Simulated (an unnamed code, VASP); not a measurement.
# BeS: VASP beside the unnamed code, part 2 of 2

Aim: how closely do two programs agree when they are given the same cell, functional and k mesh?

VASP 6.6.1 and the unnamed code.

So far: The starting structure; the unnamed code: band structure, r2SCAN-EpsX.

## (3) VASP: band structure, r2SCAN-EpsX

Level of this step: r2SCAN-EpsX, exact-exchange share 1/5.351; plane waves and PAW (S, Be) (VASP).

The same cell, functional, mesh and smearing now go to VASP, with its own data sets and cutoff.

Lines of VASP's logs that name or quote its potential files are left out.

Input file INCAR:

```
SYSTEM = BeS
PREC = Accurate
ENCUT = 350
EDIFF = 1E-06
NELM = 100
ISMEAR = 0
SIGMA = 0.03
LREAL = .FALSE.
ALGO = Normal
LHFCALC = .TRUE.
AEXX = 0.187
METAGGA = R2SCAN
LASPH = .TRUE.
NBANDS = 10
PRECFOCK = Fast
HFRCUT = -1
LORBIT = 11
LWAVE = .FALSE.
LCHARG = .FALSE.
KPAR = 4
```

Input file POSCAR:

```
BeS
1.0
    0.0000000000      2.4351516489      2.4351516489
    2.4351516489      0.0000000000      2.4351516489
    2.4351516489      2.4351516489      0.0000000000
S Be
1 1
Direct
    0.2500000000      0.2500000000      0.2500000000
    0.0000000000      0.0000000000      0.0000000000
```

Input file KPOINTS:

```
Automatic mesh
0
Gamma
5 5 5
0 0 0
```

Input file KPOINTS_OPT:

```
Line mode
10
Line-mode
Reciprocal
  0.00000000   0.00000000   0.00000000 GAMMA
  0.50000000   0.00000000   0.50000000 X

  0.50000000   0.00000000   0.50000000 X
  0.50000000   0.25000000   0.75000000 W

  0.50000000   0.25000000   0.75000000 W
  0.37500000   0.37500000   0.75000000 K

  0.37500000   0.37500000   0.75000000 K
  0.00000000   0.00000000   0.00000000 GAMMA

  0.00000000   0.00000000   0.00000000 GAMMA
  0.50000000   0.50000000   0.50000000 L

  0.50000000   0.50000000   0.50000000 L
  0.62500000   0.25000000   0.62500000 U

  0.62500000   0.25000000   0.62500000 U
  0.50000000   0.25000000   0.75000000 W

  0.50000000   0.25000000   0.75000000 W
  0.50000000   0.50000000   0.50000000 L

  0.50000000   0.50000000   0.50000000 L
  0.37500000   0.37500000   0.75000000 K

  0.62500000   0.25000000   0.62500000 U
  0.50000000   0.00000000   0.50000000 X
```

The projector-augmented-wave data sets are S and Be (PBE family, release 64).

The run is started by

```bash
> mpirun -np 4 vasp_std
```

Numbers of over 12 decimals in the logs are rounded to 6 here.

The log of the run:

```text
[banner, memory and clock lines left out]
running    4 mpi-ranks, on    1 nodes
 distrk:  each k-point on    1 cores,    4 groups
 distr:  one band on    1 cores,    1 groups

 POSCAR found type information on POSCAR S Be
 POSCAR found :  2 types and       2 ions
|                                                                             |
|               ----> ADVICE to this user running VASP <----                  |
|                                                                             |
|     You enforced a specific xc type in the INCAR file but a different       |
|     [... a line on the potential file left out ...]
|     I HOPE YOU KNOW WHAT YOU ARE DOING!                                     |
|                                                                             |

 LDA part: xc-table for (None), standard interpolation
 found WAVECAR, reading the header
 POSCAR, INCAR and KPOINTS ok, starting setup
 FFT: planning ... GRIDC
 FFT: planning ... GRID_SOFT
 FFT: planning ... GRID
 HFRCUT set to (new)   9.516483
 reading WAVECAR
 the WAVECAR file was read successfully
 initial charge from wavefunction
 entering main loop
       N       E                     dE             d eps       ncg     rms          rms(c)
DAV:   1    -0.153110731809E+02   -0.15311E+02   -0.90685E-01   228   0.755E+00    0.303E+00
DAV:   2    -0.153164841475E+02   -0.54110E-02   -0.13367E-02   264   0.901E-01    0.220E+00
DAV:   3    -0.153152112996E+02    0.12728E-02   -0.18295E-03   234   0.251E-01    0.135E+00
DAV:   4    -0.153149765797E+02    0.23472E-03   -0.65496E-04   260   0.146E-01    0.830E-01
DAV:   5    -0.153149238398E+02    0.52740E-04   -0.92784E-05   258   0.617E-02    0.493E-01
DAV:   6    -0.153149029505E+02    0.20889E-04   -0.13616E-05   246   0.305E-02    0.284E-01
DAV:   7    -0.153148941717E+02    0.87788E-05   -0.35834E-06   224   0.186E-02    0.161E-01
DAV:   8    -0.153148904226E+02    0.37491E-05   -0.13647E-06   224   0.119E-02    0.898E-02
DAV:   9    -0.153148887026E+02    0.17200E-05   -0.50323E-07   114   0.738E-03    0.505E-02
DAV:  10    -0.153148878461E+02    0.85643E-06   -0.25504E-07   110   0.521E-03
   1 F= -.15314888E+02 E0= -.15314888E+02  d E =-.343250E-15
 Start KPOINTS_OPT (optional k-point list driver)
k-point batch [1-10\100]
       N       E                     dE             ncg
DAV:   1     0.162251529341E+03   -0.11572E+04      200
DAV:   2    -0.132545938397E+03   -0.29480E+03      276
DAV:   3    -0.148084990290E+03   -0.15539E+02      260
DAV:   4    -0.148212933800E+03   -0.12794E+00      266
DAV:   5    -0.148213721140E+03   -0.78734E-03      262
DAV:   6    -0.148213726577E+03   -0.54369E-05      246
DAV:   7    -0.148213726645E+03   -0.67424E-07      270
[...]
k-point batch [91-100\100]
       N       E                     dE             ncg
DAV:   1     0.311601756542E+02   -0.29972E+04      200
DAV:   2    -0.221115666268E+03   -0.25228E+03      280
DAV:   3    -0.232905652107E+03   -0.11790E+02      300
DAV:   4    -0.233000471069E+03   -0.94819E-01      306
DAV:   5    -0.233000762130E+03   -0.29106E-03      302
DAV:   6    -0.233000762716E+03   -0.58585E-06      306
```

From OUTCAR (step 3):

```text
ion  position               nearest neighbor table
   1  0.250  0.250  0.250-   2 2.11   2 2.11   2 2.11   2 2.11
   2  0.000  0.000  0.000-   1 2.11   1 2.11   1 2.11   1 2.11

  LATTYP: Found a face centered cubic cell.
 ALAT       =     4.8703032978

 Subroutine GETGRP returns: Found 24 space group operations
 (whereof 24 operations were pure point group operations)

The static configuration has the point symmetry T_d .

 Found     10 irreducible k-points:

   k-points           NKPTS =     10   k-points in BZ     NKDIM =    125   number of bands    NBANDS=     10

   dimension x,y,z NGX =    24 NGY =   24 NGZ =   24
   dimension x,y,z NGXF=    48 NGYF=   48 NGZF=   48

   ENCUT  =  350.0 eV  25.72 Ry    5.07 a.u.   5.25  5.25  5.25*2*pi/ulx,y,z

   NELECT =       8.0000    total number of electrons

 k-points in reciprocal lattice and weights: Automatic mesh
   0.00000000  0.00000000  0.00000000       0.008
   0.20000000  0.00000000  0.00000000       0.064
   0.40000000  0.00000000  0.00000000       0.064
   0.20000000  0.20000000  0.00000000       0.048
   0.40000000  0.20000000  0.00000000       0.192
  -0.40000000  0.20000000  0.00000000       0.192
  -0.20000000  0.20000000  0.00000000       0.096
   0.40000000  0.40000000  0.00000000       0.048
  -0.40000000  0.40000000  0.00000000       0.096
  -0.40000000  0.40000000  0.20000000       0.192

  exchange ACFDT corr.  =         0.00000000  see jH, gK, PRB 81, 115126

 average (electrostatic) potential at core
       1 -85.5508       2 -33.5407

 E-fermi :   3.3068

 k-point     1 :       0.0000    0.0000    0.0000
  band No.  band energies     occupation
      1     -11.9640      2.00000
      2       3.1486      2.00000
      3       3.1486      2.00000
      4       3.1486      2.00000
      5      10.6894      0.00000
      6      10.6894      0.00000
      7      10.6894      0.00000
      8      10.8873      0.00000
      9      18.0356      0.00000
    ...

 k-point     2 :       0.2000    0.0000    0.0000
  band No.  band energies     occupation
      1     -11.4889      2.00000
      2       0.5173      2.00000
      3       2.6944      2.00000
      4       2.6944      2.00000
      5      10.5557      0.00000
      6      11.4606      0.00000
      7      11.4606      0.00000
      8      13.5998      0.00000
      9      16.9768      0.00000
    ...

 k-point     3 :       0.4000    0.0000    0.0000
  band No.  band energies     occupation
      1     -10.4496      2.00000
      2      -2.6279      2.00000
      3       2.1236      2.00000
      4       2.1236      2.00000
      5      10.4322      0.00000
      6      11.6523      0.00000
      7      11.6523      0.00000
      8      16.2075      0.00000
      9      19.0226      0.00000
    ...

  energy-cutoff  :      350.00
  volume of cell :       28.88
      direct lattice vectors                 reciprocal lattice vectors
     0.000000000  2.435151649  2.435151649    -0.205326022  0.205326022  0.205326022
     2.435151649  0.000000000  2.435151649     0.205326022 -0.205326022  0.205326022
     2.435151649  2.435151649  0.000000000     0.205326022  0.205326022 -0.205326022

 POSITION                                       TOTAL-FORCE (eV/Angst)
 -----------------------------------------------------------------------------------
      1.21758      1.21758      1.21758         0.000000      0.000000     -0.000000
      0.00000      0.00000      0.00000        -0.000000     -0.000000      0.000000
 -----------------------------------------------------------------------------------
    total drift:                               -0.000001      0.000000     -0.000000

  FREE ENERGIE OF THE ION-ELECTRON SYSTEM (eV)
  ---------------------------------------------------
  free  energy   TOTEN  =       -15.3148878461 eV

  energy  without entropy=      -15.3148878461  energy(sigma->0) =      -15.31488785

 total charge
# of ion       s       p       d       tot
------------------------------------------
    1        1.295   2.568   0.000   3.863
    2        0.375   0.624   0.000   0.998
--------------------------------------------------
tot          1.670   3.191   0.000   4.861

[... 3 further parts left out ...]
```

The k-mesh is coarse for unscreened exact exchange, which converges slowly with it.

## (4) Comparison

Known differences besides the PAW data sets themselves: exact exchange at q = 0 is treated differently, which shows on coarse meshes; VASP keeps PBE cores, the unnamed code makes them for the functional; the cutoff is 500 eV in the unnamed code and 350 eV in VASP; VASP takes a coarser grid for exact exchange (PRECFOCK = Fast). Total energies have different zeros and are not compared.

Compared:

| quantity | unnamed code | VASP | difference |
| --- | --- | --- | --- |
| gap over the path points (eV) | 4.692 | 4.697 | -0.004 |

Levels at points of the path, from each program's valence-band top (eV; 3 filled, then empty):

| k (reciprocal lattice) | unnamed code | VASP |
| --- | --- | --- |
| 0.000 0.000 0.000 | 0.00 0.00 0.00 7.53 7.53 7.53 | 0.00 0.00 0.00 7.54 7.54 7.54 |
| 0.500 0.000 0.500 | -5.50 -2.84 -2.84 4.69 6.58 15.28 | -5.50 -2.84 -2.84 4.70 6.59 15.32 |
| 0.500 0.222 0.722 | -4.75 -4.08 -3.54 7.93 9.62 10.82 | -4.74 -4.08 -3.53 7.94 9.65 10.84 |
| 0.403 0.347 0.750 | -4.97 -4.38 -2.48 6.22 9.37 12.44 | -4.97 -4.37 -2.48 6.22 9.40 12.48 |
| 0.125 0.125 0.250 | -2.36 -1.21 -0.24 7.87 8.13 8.46 | -2.35 -1.20 -0.23 7.88 8.14 8.47 |
| 0.278 0.278 0.278 | -4.06 -0.73 -0.73 7.34 8.53 8.53 | -4.05 -0.72 -0.72 7.35 8.55 8.55 |
| 0.556 0.389 0.556 | -5.95 -2.47 -1.54 7.28 9.24 9.64 | -5.94 -2.46 -1.54 7.30 9.26 9.67 |
| 0.583 0.250 0.667 | -4.95 -4.35 -2.63 6.46 9.40 12.13 | -4.94 -4.34 -2.62 6.47 9.42 12.16 |
| 0.500 0.306 0.694 | -4.98 -4.07 -2.96 8.00 9.31 11.08 | -4.98 -4.07 -2.95 8.02 9.34 11.12 |
| 0.486 0.486 0.528 | -6.28 -1.21 -1.14 7.34 8.38 8.50 | -6.27 -1.21 -1.14 7.36 8.40 8.52 |

Among the levels compared (up to four filled and three empty ones at each point), filled levels agree within 10 meV and empty ones within 42 meV.

## (5) Results

```json
{
 "difference in gap over the path points (band structure, r2SCAN-EpsX)": "-0.0042 eV"
}
```

What this shows: The difference in gap over the path points is -0.0042 eV (band structure, r2SCAN-EpsX), within the 0.08 eV picked in this series as the mark of a large difference. How closely two codes agree says nothing of how well the functional describes the real material.

[Lines on the potential files, build, host, timing and source positions are cut from VASP's logs without a mark.]

[Logs are printed without paths, hosts, clocks, repeated set-up lines and the standing remarks that a program may print on its own settings, such as how far it seeks lower states.]

[Hosts, paths, dates, database ids (printed as entryN), source tags and the programs' standing remarks are cut or masked in the printed files.]
